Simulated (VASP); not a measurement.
# SnCl (P6_3mc) in VASP: single point with r2SCAN

Aim: the single point of SnCl with r2SCAN.

Program: VASP 6.6.1. These are calculated values, not measurements. Logs are shortened: lines on timing, memory, paths and dates and some standing lists are left out, and cuts for length are marked.

**1. The cell of the first run**

Symmetry: P6_3mc, No. 186, hexagonal system. The conventional cell has a = 3.721 Å, b = 3.721 Å, c = 10.102 Å, α = 90.00°, β = 90.00°, γ = 120.00°. Sn (site symmetry 3m) has 4 Cl at 2.89 to 3.05 Å and 6 Sn at 3.72 Å within 3.8 Å. Cl (site symmetry 3m) has 4 Sn at 2.89 to 3.05 Å and 6 Cl at 3.72 Å within 3.8 Å.

**2. Single point, r2SCAN (strained)**

Input file POSCAR:

```
SnCl
1.0
    3.7210738485      0.0000000000      0.0000000000
   -1.8605369242      3.2225444821      0.0000000000
    0.0000000000      0.0000000000     10.1015522372
Sn Cl
2 2
Direct
    0.3333333300      0.6666666700      0.3304481756
    0.6666666700      0.3333333300      0.8304481756
    0.3333333300      0.6666666700      0.0445528244
    0.6666666700      0.3333333300      0.5445528244
```

Input file INCAR.step1:

```
SYSTEM = SnCl
  ALGO = Normal
  EDIFF = 1E-4
  ENCUT = 520
  GGA = PE
  ISMEAR = 0
  LASPH = .TRUE.
  LCHARG = .FALSE.
  LREAL = .FALSE.
  LWAVE = .TRUE.
  NBANDS = 29
  NELM = 100
  PREC = Accurate
  SIGMA = 0.1
```

Input file INCAR.step2:

```
SYSTEM = SnCl
  ALGO = Normal
  EDIFF = 1E-6
  ENCUT = 520
  ISIF = 2
  ISMEAR = 0
  ISTART = 1
  LASPH = .TRUE.
  LCHARG = .TRUE.
  LELF = .TRUE.
  LMIXTAU = .TRUE.
  LREAL = .FALSE.
  LVHAR = .TRUE.
  LWAVE = .FALSE.
  METAGGA = R2SCAN
  NBANDS = 29
  NELM = 100
  PREC = Accurate
  SIGMA = 0.1
```

Input file KPOINTS:

```
k-points
0
G
  15 15 4
  0 0 0
```

Potentials or basis: VASP PAW PBE potentials, release 64 (Sn_d, Cl).

Started as:

```bash
> cat potpaw_PBE.64/Sn_d/POTCAR potpaw_PBE.64/Cl/POTCAR > POTCAR
> cp INCAR.step1 INCAR
> mpirun -np 1 vasp_std > vasp.out
> cp INCAR.step2 INCAR
> mpirun -np 1 vasp_std > vasp.out
```

OUTCAR:

```text
SYSTEM = SnCl
   EDIFF = 1E-6
   ENCUT = 520
   ISIF = 2
   ISMEAR = 0
   ISTART = 1
   LASPH = .TRUE.
   LREAL = .FALSE.
   METAGGA = R2SCAN
   NELM = 100
   PREC = Accurate

 ion  position               nearest neighbor table
   1  0.333  0.667  0.330-   3 2.89   4 3.05   4 3.05   4 3.05
   2  0.667  0.333  0.830-   4 2.89   3 3.05   3 3.05   3 3.05
   3  0.333  0.667  0.045-   1 2.89   2 3.05   2 3.05   2 3.05
   4  0.667  0.333  0.545-   2 2.89   1 3.05   1 3.05   1 3.05

  LATTYP: Found a hexagonal cell.
 ALAT       =     3.7210738485
 C/A-ratio  =     2.7146873855

  Lattice vectors:

 A1 = (   3.7210738485,   0.0000000000,   0.0000000000)
 A2 = (  -1.8605369242,   3.2225444821,   0.0000000000)
 A3 = (   0.0000000000,   0.0000000000,  10.1015522372)

Analysis of symmetry for initial positions (statically):
=====================================================================
 Subroutine PRICEL returns:
 Original cell was already a primitive cell.

 Routine SETGRP: Setting up the symmetry group for a
 hexagonal supercell.

 Subroutine GETGRP returns: Found 12 space group operations
 (whereof  6 operations were pure point group operations)
 out of a pool of 24 trial point group operations.

The static configuration has the point symmetry C_3v.
 The point group associated with its full space group is C_6v.

Analysis of symmetry for dynamics (positions and initial velocities):
=====================================================================
 Subroutine PRICEL returns:
 Original cell was already a primitive cell.

 Routine SETGRP: Setting up the symmetry group for a
 hexagonal supercell.

 Subroutine GETGRP returns: Found 12 space group operations
 (whereof  6 operations were pure point group operations)
 out of a pool of 24 trial point group operations.

The dynamic configuration has the point symmetry C_3v.
 The point group associated with its full space group is C_6v.

 Subroutine INISYM returns: Found 12 space group operations
 (whereof  6 operations are pure point group operations),
 and found     1 'primitive' translations

----------------------------------------------------------------------------------------

                                     Primitive cell

  volume of cell :     121.1310

  direct lattice vectors                    reciprocal lattice vectors
     3.721073849  0.000000000  0.000000000     0.268739628  0.155156896  0.000000000
    -1.860536924  3.222544482  0.000000000     0.000000000  0.310313793  0.000000000
     0.000000000  0.000000000 10.101552237     0.000000000  0.000000000  0.098994687

  length of vectors
     3.721073849  3.721073848 10.101552237     0.310313793  0.310313793  0.098994687

  position of ions in fractional coordinates (direct lattice)
     0.333333330  0.666666670  0.330448176
     0.666666670  0.333333330  0.830448176
     0.333333330  0.666666670  0.044552824
     0.666666670  0.333333330  0.544552824

  ion indices of the primitive-cell ions
   primitive index   ion index
                 1           1
                 2           2
                 3           3
                 4           4

----------------------------------------------------------------------------------------

 KPOINTS: k-points

Automatic generation of k-mesh.
 Grid dimensions read from file:
 generate k-points for:   15   15    4

 Generating k-lattice:

  Cartesian coordinates                     Fractional coordinates (reciprocal lattice)
     0.017915975  0.010343793  0.000000000     0.066666667 -0.000000000  0.000000000
     0.000000000  0.020687586  0.000000000     0.000000000  0.066666667  0.000000000
     0.000000000  0.000000000  0.024748672     0.000000000  0.000000000  0.250000000

  Length of vectors
     0.020687586  0.020687586  0.024748672

  Shift w.r.t. Gamma in fractional coordinates (k-lattice)
     0.000000000  0.000000000  0.000000000

 Subroutine IBZKPT returns following result:
 ===========================================

 Found     81 irreducible k-points:

 Following reciprocal coordinates:
            Coordinates               Weight
  0.000000  0.000000  0.000000      1.000000
  0.066667 -0.000000  0.000000      6.000000
  0.133333  0.000000  0.000000      6.000000
  0.200000  0.000000  0.000000      6.000000
  0.266667  0.000000  0.000000      6.000000
  0.333333  0.000000  0.000000      6.000000
[... 16 lines left out ...]
  0.333333  0.200000  0.000000     12.000000
  0.400000  0.200000  0.000000      6.000000
 [... further k-points ...]
   k-points           NKPTS =     81   k-points in BZ     NKDIM =     81   number of bands    NBANDS=     29
   number of dos      NEDOS =    301   number of ions     NIONS =      4
   total plane-waves  NPLWV =  62720
   dimension x,y,z NGX =    28 NGY =   28 NGZ =   80
   dimension x,y,z NGXF=    56 NGYF=   56 NGZF=  160
   ions per type =               2   2
   NGX,Y,Z   is equivalent  to a cutoff of  12.51, 12.51, 13.17 a.u.
   NGXF,Y,Z  is equivalent  to a cutoff of  25.02, 25.02, 26.33 a.u.
 SYSTEM =  SnCl
   PREC   = accura    normal or accurate (medium, high low for compatibility)
   ISTART =      1    job   : 0-new  1-cont  2-samecut
   ICHARG =      0    charge: 1-file 2-atom 10-const
   ISPIN  =      1    spin polarized calculation?
   LNONCOLLINEAR =      F non collinear calculations
   LSORBIT =      F    spin-orbit coupling
   LASPH  =      T    aspherical Exc in radial PAW
   ENCUT  =  520.0 eV  38.22 Ry    6.18 a.u.   6.92  6.92 18.78*2*pi/ulx,y,z
   NELM   =    100;   NELMIN=  2; NELMDL=  0     # of ELM steps
   EDIFF  = 0.1E-05   stopping-criterion for ELM
   LREAL  =      F    real-space projection
   EDIFFG = 0.1E-04   stopping-criterion for IOM
   NSW    =      0    number of steps for IOM
   IBRION =     -1    ionic relax: 0-MD 1-quasi-New 2-CG
   NFREE  =      0    steps in history (QN), initial steepest desc. (CG)
   ISIF   =      2    stress and relaxation
   ISYM   =      2    0-nonsym 1-usesym 2-fastsym
   POTIM  = 0.5000    time-step for ionic-motion
   TEBEG  =    0.0;   TEEND  =   0.0 temperature during run
   PSTRESS=    0.0 pullay stress
   NELECT =      42.0000    total number of electrons
   NUPDOWN=      -1.0000    fix difference up-down
   EMIN   =  10.00;   EMAX   =-10.00  energy-range for DOS
   EFERMI =   0.00;   METHOD = LEGACY
   ISMEAR =     0;   SIGMA  =   0.10  broadening in eV -4-tet -1-fermi 0-gaus
   EFERMI_NEDOS =   21; number of points for ismear=-14 and -15
   IALGO  =     38    algorithm
   IMIX   =      4    mixing-type and parameters
     AMIX     =   0.40;   BMIX     =  1.00
     AMIX_MAG =   1.60;   BMIX_MAG =  1.00
  volume/ion in A,a.u.               =      30.28       204.36
  Fermi-wavevector in a.u.,A,eV,Ry     =   1.150110  2.173393 17.997156  1.322754
  Thomas-Fermi vector in A             =   2.286776
   LORBIT       =      0    0 simple, 1 ext, 2 COOP (PROOUT), +10 PAW based schemes
   METAGGA = R2SCAN    functional components
   LHFCALC =     F    Hartree Fock is set to
   AEXX    =    0.0000 exact exchange contribution
   IVDW    =     0    specifies the selected vdW correction
   LEPSILON=     F    determine dielectric tensor
   LRPA    =     F    only Hartree local field effects (RPA)
 non-spin polarized calculation
 Gauss-broadening in eV      SIGMA  =   0.10
  energy-cutoff  :      520.00
  volume of cell :      121.13
 maximum number of plane-waves:      3282
 NGX is ok and might be reduce to    28
   NGX = 13   NGY = 13   NGZ = 37

 number of electron      42.0000013 magnetization

 Free energy of the ion-electron system (eV)
  ---------------------------------------------------
  ext. energy  EPLUGINS =         0.00000000
  ---------------------------------------------------
  free energy    TOTEN  =       -63.45037673 eV

  energy without entropy =      -63.44206221  energy(sigma->0) =      -63.44621947

 E-fermi :   3.7663     XC(G=0):  -9.3337

 val. band max:        3.7551703494   @ k =   0.3333   0.3333   0.2500
 cond. band min:       3.7948989623   @ k =   0.2667   0.1333   0.2500
 fundamental gap:      0.0397286129
 Fermi energy:         3.7662839218

 k-point     1 :       0.0000    0.0000    0.0000
  band No.  band energies     occupation
      1     -18.7287      2.00000
      2     -18.7242      2.00000
      3     -18.6627      2.00000
      4     -18.6627      2.00000
      5     -18.6623      2.00000
      6     -18.6623      2.00000
[... 21 lines left out ...]
     28      10.9980      0.00000
     29      13.6206      0.00000

 k-point     2 :       0.0667   -0.0000    0.0000
  band No.  band energies     occupation
      1     -18.7272      2.00000
      2     -18.7229      2.00000
      3     -18.6639      2.00000
      4     -18.6635      2.00000
      5     -18.6629      2.00000
      6     -18.6626      2.00000
[... 21 lines left out ...]
     28      11.1933      0.00000
     29      13.0370      0.00000

 k-point     3 :       0.1333    0.0000    0.0000
  band No.  band energies     occupation
      1     -18.7233      2.00000
      2     -18.7192      2.00000
      3     -18.6672      2.00000
      4     -18.6669      2.00000
      5     -18.6637      2.00000
      6     -18.6633      2.00000
[... 21 lines left out ...]
     28      11.3773      0.00000
     29      12.3829      0.00000

 k-point     4 :       0.2000    0.0000    0.0000
  band No.  band energies     occupation
      1     -18.7179      2.00000
      2     -18.7142      2.00000
      3     -18.6722      2.00000
      4     -18.6719      2.00000
      5     -18.6648      2.00000
      6     -18.6644      2.00000
[... 21 lines left out ...]
     28      11.3126      0.00000
     29      12.1363      0.00000

 k-point     5 :       0.2667    0.0000    0.0000
  band No.  band energies     occupation
      1     -18.7125      2.00000
      2     -18.7094      2.00000
      3     -18.6779      2.00000
      4     -18.6776      2.00000
      5     -18.6661      2.00000
      6     -18.6656      2.00000
[... 21 lines left out ...]
     28      11.1821      0.00000
     29      12.0188      0.00000
[... 510 lines left out ...]
     28      11.5230      0.00000
     29      12.3555      0.00000

 k-point    22 :       0.2667    0.2000    0.0000
  band No.  band energies     occupation
      1     -18.6989      2.00000
      2     -18.6971      2.00000
      3     -18.6847      2.00000
      4     -18.6843      2.00000
      5     -18.6724      2.00000
      6     -18.6718      2.00000
[... 21 lines left out ...]
     28      11.6463      0.00000
     29      12.1150      0.00000

 k-point    23 :       0.3333    0.2000    0.0000
  band No.  band energies     occupation
      1     -18.6958      2.00000
      2     -18.6948      2.00000
      3     -18.6862      2.00000
      4     -18.6857      2.00000
      5     -18.6741      2.00000
      6     -18.6735      2.00000
[... 21 lines left out ...]
     28      11.7186      0.00000
     29      11.9506      0.00000

 k-point    24 :       0.4000    0.2000    0.0000
  band No.  band energies     occupation
      1     -18.6945      2.00000
      2     -18.6944      2.00000
      3     -18.6867      2.00000
      4     -18.6862      2.00000
      5     -18.6747      2.00000
      6     -18.6741      2.00000
[... 21 lines left out ...]
     28      11.7213      0.00000
     29      11.9072      0.00000

 [... further k-points ...]
[... 5 lines left out ...]
  --------------------------------------------------------------------------------------
  -------------------------------------------------------------------------------------
  Total       -3.3461202     -3.3461202     -1.6170047     -0.0000000     -0.0000000      0.0000000
  in kB      -44.2585103    -44.2585103    -21.3878206     -0.0000000     -0.0000000      0.0000000
  external PRESSURE =     -36.6349471 kB  Pullay stress =       0.0000000 kB

 VOLUME and BASIS-vectors are now :
 -----------------------------------------------------------------------------
  energy-cutoff  :      520.00
  volume of cell :      121.13
      direct lattice vectors                 reciprocal lattice vectors
     3.721073849  0.000000000  0.000000000     0.268739628  0.155156896  0.000000000
    -1.860536924  3.222544482  0.000000000     0.000000000  0.310313793  0.000000000
     0.000000000  0.000000000 10.101552237     0.000000000  0.000000000  0.098994687

 POSITION                                       TOTAL-FORCE (eV/Angst)
 -----------------------------------------------------------------------------------
     -0.00000      2.14836      3.33804        -0.000000      0.000000     -0.179542
      1.86054      1.07418      8.38882        -0.000000     -0.000000     -0.179542
     -0.00000      2.14836      0.45005         0.000000      0.000000      0.179542
      1.86054      1.07418      5.50083        -0.000000      0.000000      0.179542
 -----------------------------------------------------------------------------------
    total drift:                                0.000003     -0.000001      0.000520

  FREE ENERGIE OF THE ION-ELECTRON SYSTEM (eV)
  ---------------------------------------------------
  free  energy   TOTEN  =       -63.4503767272 eV

  energy  without entropy=      -63.4420622082  energy(sigma->0) =      -63.44621947
```

It took 19 min on 1 thread of AMD EPYC 7R13 (Zen 3), shared host; peak memory 0.38 GiB.

What came out:

```yaml
Free_energy: -63.4504 eV
Pressure: -3.7 GPa
Largest_force: 0.180 eV/Å
Band_gap_on_the_k_mesh: zero (bands 21 and 22 overlap by 3.29 eV)
```

Forces in eV/Å, atoms in the order of the input:
```
Sn   0.000  0.000 -0.180
Sn   0.000  0.000 -0.180
Cl   0.000  0.000  0.180
Cl   0.000  0.000  0.180
```

Levels at points of the mesh, in eV from the Fermi level:
| k point | band 19 | band 20 | band 21 | band 22 | band 23 | band 24 |
| --- | --- | --- | --- | --- | --- | --- |
| (0.00, 0.00, 0.00) | -2.43 | -2.01 | 1.06 | 3.54 | 4.92 | 4.92 |
| (0.00, 0.00, 0.50) | -2.46 | -2.46 | 2.48 | 2.48 | 5.12 | 5.12 |

Caveat: the cell differs from its parent crystal (strained); the cell stands under tension; the PAW data sets were made with another functional, which shifts forces and pressure a little; spin-orbit coupling is left out, which moves the levels of the heavy elements.

The gap in the log of VASP goes by the Fermi energy; the results here count the filled bands.